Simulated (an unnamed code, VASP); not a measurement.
# TiS2 in two plane-wave programs, part 2 of 2

Wanted: the spread between two codes on one cell, functional and k mesh. The cell is taken from a series of runs on this material, whose earlier steps may have relaxed, scaled, displaced or heated it; both programs get it as it stands.

VASP 6.6.1 and the unnamed code.

So far: Starting point; the unnamed code: zone-centre phonons, PBE with D3(BJ).

## (3) VASP: zone-centre phonons, PBE with D3(BJ)

Level of this step: PBE with D3(BJ), no spin polarisation; plane waves and PAW (S, Ti_sv) (VASP).

The same cell, functional, mesh and smearing now go to VASP, with its own data sets.

Lines of VASP's logs that name or quote its potential files are left out.

Input file INCAR:

```
SYSTEM = TiS2
PREC = Accurate
ENCUT = 500
EDIFF = 1E-08
NELM = 120
ISMEAR = 1
SIGMA = 0.2
LREAL = .FALSE.
ALGO = Normal
GGA = PE
IVDW = 12
NBANDS = 18
LASPH = .TRUE.
LORBIT = 11
LWAVE = .FALSE.
LCHARG = .FALSE.
ISIF = 2
IBRION = 6
NFREE = 2
POTIM = 0.015
NSW = 1
GGA_COMPAT = .FALSE.
KPAR = 2
```

Input file POSCAR:

```
TiS2
1.0
    3.3941637094      0.0000000000      0.0000000000
   -1.6970818547      2.9394319970      0.0000000000
    0.0000000000      0.0000000000      5.5020492817
S Ti
2 1
Direct
    0.3333333333      0.6666666667      0.2570015280
    0.6666666667      0.3333333333      0.7429984720
    0.0000000000      0.0000000000      0.0000000000
```

Input file KPOINTS:

```
Automatic mesh
0
Gamma
15 15 8
0 0 0
```

Potentials, in the order of the species: S and Ti_sv (PBE family, release 64).

Launch:

```bash
$ mpirun -np 2 vasp_std
```

Numbers of over 12 decimals in the logs are rounded to 6 here.

The program printed:

```text
[banner, memory and clock lines left out]
running    2 mpi-ranks, on    1 nodes
 distrk:  each k-point on    1 cores,    2 groups
 distr:  one band on    1 cores,    1 groups

 POSCAR found type information on POSCAR S Ti
 POSCAR found :  2 types and       3 ions
 LDA part: xc-table for (Slater+PW92), standard interpolation
 POSCAR, INCAR and KPOINTS ok, starting setup
 FFT: planning ... GRIDC
 FFT: planning ... GRID_SOFT
 FFT: planning ... GRID
 WAVECAR not read
 entering main loop
       N       E                     dE             d eps       ncg     rms          rms(c)
DAV:   1     0.206021558014E+03    0.20602E+03   -0.11556E+04  6920   0.132E+03
DAV:   2    -0.257522719261E+01   -0.20860E+03   -0.20281E+03  7346   0.346E+02
DAV:   3    -0.228289901915E+02   -0.20254E+02   -0.19699E+02  9940   0.102E+02
DAV:   4    -0.235769632095E+02   -0.74797E+00   -0.74684E+00  9084   0.185E+01
DAV:   5    -0.236022230166E+02   -0.25260E-01   -0.25254E-01 10060   0.320E+00    0.147E+01
DAV:   6    -0.209688508041E+02    0.26334E+01   -0.30971E+01  8344   0.467E+01    0.109E+01
DAV:   7    -0.201713588927E+02    0.79749E+00   -0.16807E+01  8724   0.306E+01    0.609E+00
DAV:   8    -0.199485021490E+02    0.22286E+00   -0.30500E+00  8022   0.144E+01    0.277E+00
DAV:   9    -0.198901278527E+02    0.58374E-01   -0.42220E-01  8398   0.520E+00    0.668E-01
DAV:  10    -0.198903641212E+02   -0.23627E-03   -0.20186E-02  7984   0.118E+00    0.386E-01
DAV:  11    -0.198925124216E+02   -0.21483E-02   -0.13865E-02 10458   0.864E-01    0.391E-01
DAV:  12    -0.198904124636E+02    0.21000E-02   -0.92694E-03  9654   0.692E-01    0.824E-02
DAV:  13    -0.198904668291E+02   -0.54366E-04   -0.21281E-04  7666   0.115E-01    0.657E-02
DAV:  14    -0.198904306684E+02    0.36161E-04   -0.13652E-04  9684   0.825E-02    0.114E-02
DAV:  15    -0.198904312890E+02   -0.62063E-06   -0.38893E-06  7666   0.157E-02    0.994E-03
DAV:  16    -0.198904300749E+02    0.12141E-05   -0.72424E-06  9246   0.179E-02    0.191E-03
DAV:  17    -0.198904301437E+02   -0.68743E-07   -0.35547E-07  8030   0.484E-03    0.149E-03
DAV:  18    -0.198904301490E+02   -0.53406E-08   -0.20836E-08  6388   0.139E-03
   1 F= -.21099088E+02 E0= -.21099975E+02  d E =0.265964E-02
[... from here on, the cycles between the ionic steps are left out ...]
   2 F= -.21098631E+02 E0= -.21099519E+02  d E =0.266407E-02
   3 F= -.21098631E+02 E0= -.21099519E+02  d E =0.266408E-02
   4 F= -.21097999E+02 E0= -.21098882E+02  d E =0.264831E-02
   5 F= -.21097878E+02 E0= -.21098766E+02  d E =0.266435E-02
   6 F= -.21098819E+02 E0= -.21099711E+02  d E =0.267548E-02
   7 F= -.21098819E+02 E0= -.21099711E+02  d E =0.267547E-02
   8 F= -.21097515E+02 E0= -.21098400E+02  d E =0.265411E-02
 Finite differences progress:
  Degree of freedom:   4/  4
  Displacement:        1/  2
  Total:               7/  8
 bond charge predicted
       N       E                     dE             d eps       ncg     rms          rms(c)
DAV:   1    -0.198610577606E+02    0.27797E-01   -0.24444E+00  8782   0.366E+01    0.431E-01
DAV:   2    -0.198885032308E+02   -0.27445E-01   -0.30513E-01  6922   0.465E+00    0.221E-01
DAV:   3    -0.198888881638E+02   -0.38493E-03   -0.62434E-03  9062   0.711E-01    0.131E-01
DAV:   4    -0.198888604605E+02    0.27703E-04   -0.14139E-03  8752   0.306E-01    0.837E-02
DAV:   5    -0.198888493163E+02    0.11144E-04   -0.31138E-04  8710   0.148E-01    0.313E-02
DAV:   6    -0.198888544226E+02   -0.51063E-05   -0.21831E-05  8534   0.395E-02    0.211E-02
DAV:   7    -0.198888548340E+02   -0.41139E-06   -0.28010E-06  8138   0.132E-02    0.792E-03
DAV:   8    -0.198888549783E+02   -0.14436E-06   -0.93401E-07  8314   0.738E-03    0.179E-03
DAV:   9    -0.198888549680E+02    0.10366E-07   -0.14677E-07  8054   0.297E-03    0.189E-03
DAV:  10    -0.198888549667E+02    0.12806E-08   -0.84105E-09  4448   0.641E-04
   9 F= -.21097515E+02 E0= -.21098400E+02  d E =0.265409E-02
 Finite differences progress:
  Degree of freedom:   4/  4
  Displacement:        2/  2
  Total:               8/  8
```

OUTCAR, selected parts (step 3):

```text
ion  position               nearest neighbor table
   1  0.333  0.667  0.257-   3 2.42   3 2.42   3 2.42
   2  0.667  0.333  0.743-   3 2.42   3 2.42   3 2.42
   3  0.000  0.000  0.000-   1 2.42   2 2.42   2 2.42   1 2.42   2 2.42   1 2.42

  LATTYP: Found a hexagonal cell.
 ALAT       =     3.3941637094
 C/A-ratio  =     1.6210323817

 Subroutine GETGRP returns: Found 12 space group operations
 (whereof 12 operations were pure point group operations)

The static configuration has the point symmetry D_3d.

 Found    192 irreducible k-points:

   k-points           NKPTS =    192   k-points in BZ     NKDIM =    192   number of bands    NBANDS=     18

   dimension x,y,z NGX =    28 NGY =   28 NGZ =   40
   dimension x,y,z NGXF=    56 NGYF=   56 NGZF=   80

   ENCUT  =  500.0 eV  36.75 Ry    6.06 a.u.   6.19  6.19 10.03*2*pi/ulx,y,z

   NELECT =      24.0000    total number of electrons

 k-points in reciprocal lattice and weights: Automatic mesh
   0.00000000  0.00000000  0.00000000       0.001
   0.06666667 -0.00000000  0.00000000       0.003
   0.13333333  0.00000000  0.00000000       0.003
   0.20000000  0.00000000  0.00000000       0.003
   0.26666667  0.00000000  0.00000000       0.003
   0.33333333 -0.00000000  0.00000000       0.003
   0.40000000  0.00000000  0.00000000       0.003
   0.46666667  0.00000000  0.00000000       0.003
   0.06666667  0.06666667  0.00000000       0.003
[...]
0.33333333  0.26666667  0.50000000       0.007
   0.33333333  0.33333333  0.50000000       0.001

 Edisp (eV)   -1.20866

 average (electrostatic) potential at core
       1 -85.2239       2 -85.2756       3 -75.7644

 E-fermi :   5.9824

 k-point     1 :       0.0000    0.0000    0.0000
  band No.  band energies     occupation
    ...
      5      -7.9837      2.00000
      6      -6.0809      2.00000
      7       0.3789      2.00000
      8       3.1136      2.00000
      9       3.1136      2.00000
     10       6.0507      0.45736
     11       6.0507      0.45736
     12       6.1637     -0.02494
     13       6.4588     -0.00386
     14       6.4588     -0.00386
    ...

 k-point     2 :       0.0667   -0.0000    0.0000
  band No.  band energies     occupation
    ...
      7       0.4460      2.00000
      8       3.0203      2.00000
      9       3.1332      2.00000
     10       5.5330      2.00665
     11       5.7381      2.07091
     12       6.1344      0.04171
     13       6.6056     -0.00010
     14       6.7466     -0.00000
     15       6.9929     -0.00000
     16       9.2875     -0.00000
    ...

 k-point     3 :       0.1333    0.0000    0.0000
  band No.  band energies     occupation
    ...
      8       2.7863      2.00000
      9       3.1859      2.00000
     10       4.6467      2.00000
     11       5.3066      2.00002
     12       5.9631      1.16244
     13       6.5891     -0.00015
     14       7.0928     -0.00000
     15       7.2201     -0.00000
     16       9.2035     -0.00000
     17       9.3562     -0.00000
    ...

 Edisp (eV)   -1.20866

  Total      -0.59690    -0.59690    -0.00427    -0.00000     0.00000     0.00000
  in kB     -17.42173   -17.42173    -0.12449    -0.00000     0.00000     0.00000
  external pressure =      -11.66 kB  Pullay stress =        0.00 kB

  energy-cutoff  :      500.00
  volume of cell :       54.89
      direct lattice vectors                 reciprocal lattice vectors
     3.394163709  0.000000000  0.000000000     0.294623385  0.170100890  0.000000000
    -1.697081855  2.939431997  0.000000000     0.000000000  0.340201781  0.000000000
     0.000000000  0.000000000  5.502049282     0.000000000  0.000000000  0.181750462

 POSITION                                       TOTAL-FORCE (eV/Angst)
 -----------------------------------------------------------------------------------
     -0.00000      1.95962      1.41404         0.000000      0.000000     -0.100268
      1.69708      0.97981      4.08801         0.000000      0.000000     -0.109494
      0.00000      0.00000     -0.01500        -0.000000     -0.000000      0.209762
 -----------------------------------------------------------------------------------
    total drift:                                0.000001      0.000000      0.000220

  FREE ENERGIE OF THE ION-ELECTRON SYSTEM (eV)
  ---------------------------------------------------
  free  energy   TOTEN  =       -21.0975151161 eV

  energy  without entropy=      -21.1001692094  energy(sigma->0) =      -21.09839981

 Eigenvectors and eigenvalues of the dynamical matrix
 ----------------------------------------------------

   1 f  =   11.164393 THz    70.147953 2PiTHz  372.404079 cm-1    46.172200 meV
             X         Y         Z           dx          dy          dz
     -0.000000  1.959621  1.414035    -0.000000   -0.000000   -0.462247
      1.697082  0.979811  4.088014    -0.000000   -0.000000   -0.462247
      0.000000  0.000000  0.000000     0.000000    0.000000    0.756740

   2 f  =   10.125125 THz    63.618035 2PiTHz  337.737807 cm-1    41.874132 meV
             X         Y         Z           dx          dy          dz
     -0.000000  1.959621  1.414035     0.000000    0.000000    0.707107
      1.697082  0.979811  4.088014     0.000000    0.000000   -0.707107
      0.000000  0.000000  0.000000     0.000000   -0.000000    0.000000

   3 f  =    7.260000 THz    45.615923 2PiTHz  242.167523 cm-1    30.024933 meV
             X         Y         Z           dx          dy          dz
     -0.000000  1.959621  1.414035     0.000001    0.707107    0.000000
      1.697082  0.979811  4.088014    -0.000001   -0.707107   -0.000000
      0.000000  0.000000  0.000000     0.000000    0.000000   -0.000000

   4 f  =    7.260000 THz    45.615923 2PiTHz  242.167523 cm-1    30.024933 meV
             X         Y         Z           dx          dy          dz
     -0.000000  1.959621  1.414035     0.707107   -0.000001   -0.000000
      1.697082  0.979811  4.088014    -0.707107    0.000001    0.000000
      0.000000  0.000000  0.000000    -0.000000    0.000000   -0.000000

   5 f  =    4.631213 THz    29.098769 2PiTHz  154.480637 cm-1    19.153149 meV
             X         Y         Z           dx          dy          dz
     -0.000000  1.959621  1.414035    -0.000000   -0.462656   -0.000000
      1.697082  0.979811  4.088014    -0.000000   -0.462656   -0.000000
      0.000000  0.000000  0.000000     0.000001    0.756240   -0.000000

   6 f  =    4.631213 THz    29.098769 2PiTHz  154.480637 cm-1    19.153149 meV
             X         Y         Z           dx          dy          dz
     -0.000000  1.959621  1.414035     0.462656   -0.000000   -0.000000
      1.697082  0.979811  4.088014     0.462656   -0.000000    0.000000
      0.000000  0.000000  0.000000    -0.756240    0.000001   -0.000000

   7 f/i=    0.001229 THz     0.007721 2PiTHz    0.040988 cm-1     0.005082 meV
             X         Y         Z           dx          dy          dz
     -0.000000  1.959621  1.414035    -0.000000    0.000000   -0.535096
      1.697082  0.979811  4.088014    -0.000000    0.000000   -0.535096
      0.000000  0.000000  0.000000    -0.000000    0.000000   -0.653717

   8 f/i=    0.003031 THz     0.019044 2PiTHz    0.101101 cm-1     0.012535 meV
             X         Y         Z           dx          dy          dz
     -0.000000  1.959621  1.414035     0.215933    0.489206    0.000000
      1.697082  0.979811  4.088014     0.215933    0.489206    0.000000
      0.000000  0.000000  0.000000     0.264209    0.598578    0.000000

   9 f/i=    0.003031 THz     0.019044 2PiTHz    0.101101 cm-1     0.012535 meV
             X         Y         Z           dx          dy          dz
     -0.000000  1.959621  1.414035     0.489206   -0.215933   -0.000000
      1.697082  0.979811  4.088014     0.489206   -0.215933   -0.000000
      0.000000  0.000000  0.000000     0.598578   -0.264209   -0.000000

 ELASTIC MODULI CONTR FROM IONIC RELAXATION (kBar)
 Direction    XX          YY          ZZ          XY          YZ          ZX
 --------------------------------------------------------------------------------
 XX        -384.1300   -275.9776   -596.7286     -0.0000    191.7416      0.0000
 YY        -275.9776   -384.1300   -596.7286      0.0000   -191.7416     -0.0000
 ZZ        -596.7286   -596.7286  -1078.8697     -0.0000      0.0000      0.0000
 XY          -0.0000      0.0000     -0.0000    -54.0762      0.0000    191.7415
 YZ         191.7416   -191.7416      0.0000      0.0000   -679.8706     -0.0000
 ZX           0.0000     -0.0000      0.0000    191.7415     -0.0000   -679.8698
 --------------------------------------------------------------------------------

 total charge
# of ion       s       p       d       tot
------------------------------------------
    1        1.357   2.378   0.000   3.735
    2        1.357   2.378   0.000   3.735
    3        2.190   6.196   1.815  10.201
--------------------------------------------------
tot          4.903  10.952   1.815  17.670

[... 3 further parts left out ...]
```

CONTCAR:

```
TiS2
   1.00000000000000
     3.3941637093999999    0.0000000000000000    0.0000000000000000
    -1.6970818546999999    2.9394319969999998    0.0000000000000000
     0.0000000000000000    0.0000000000000000    5.5020492816999997
  S               Ti
     2     1
Direct
     0.3333333332999970    0.6666666667000030    0.2570015280000035
     0.6666666667000030    0.3333333332999970    0.7429984719999965
     0.0000000000000000    0.0000000000000000   -0.0027262569330105
```

This run has no spin polarisation, so a moment on Ti, if there is one, isn't seen.

Levels, forces or a CONTCAR printed for this step are those of its last displaced cell, not of the structure at rest.

## (4) Side by side

Known differences besides the potentials themselves: the cutoff is 420 eV in the unnamed code and 500 eV in VASP; the unnamed code takes the dispersion share of the force constants at frozen C6 weights, VASP differentiates the full forces; VASP uses finite displacements, the unnamed code perturbation theory. Total energies have different zeros and are not compared.

Compared:

```
                  quantity  unnamed  VASP  difference
optical mode 1 to 2 (cm⁻¹)   153.6  154.5     -0.58 %
optical mode 3 to 4 (cm⁻¹)   241.9  242.2     -0.10 %
     optical mode 5 (cm⁻¹)   337.6  337.7     -0.05 %
     optical mode 6 (cm⁻¹)   371.2  372.4     -0.33 %
```

Modes are paired by rising frequency, not by their patterns, so a pair may set unlike modes beside each other; they are those without the splitting of longitudinal modes.

## (5) What came out

| Property | Result |
| --- | --- |
| r.m.s. difference of the optical zone-centre modes, each program's sorted by frequency (zone-centre phonons, PBE with D3(BJ)) | 0.74 cm⁻¹ |
| difference in optical mode 1 to 2 (zone-centre phonons, PBE with D3(BJ)) | -0.6 % |

What this shows: The r.m.s. difference of the optical zone-centre modes, each program's sorted by frequency is 0.74 cm⁻¹ (zone-centre phonons, PBE with D3(BJ)). Among the rows given in per cent, the largest difference of the zone-centre phonons, PBE with D3(BJ) pair is in optical mode 1 to 2, -0.6 %. How closely two codes agree says nothing of how well the functional describes the real material.

[Lines on the potential files, build, host, timing and source positions are cut from VASP's logs without a mark.]

[Logs are printed without paths, hosts, clocks, repeated set-up lines and the standing remarks that a program may print on its own settings, such as how far it seeks lower states.]

[Hosts, paths, dates, database ids (printed as entryN), source tags and the programs' standing remarks are cut or masked in the printed files.]

[VASP runs that did not converge can be left out without a line of their own.]
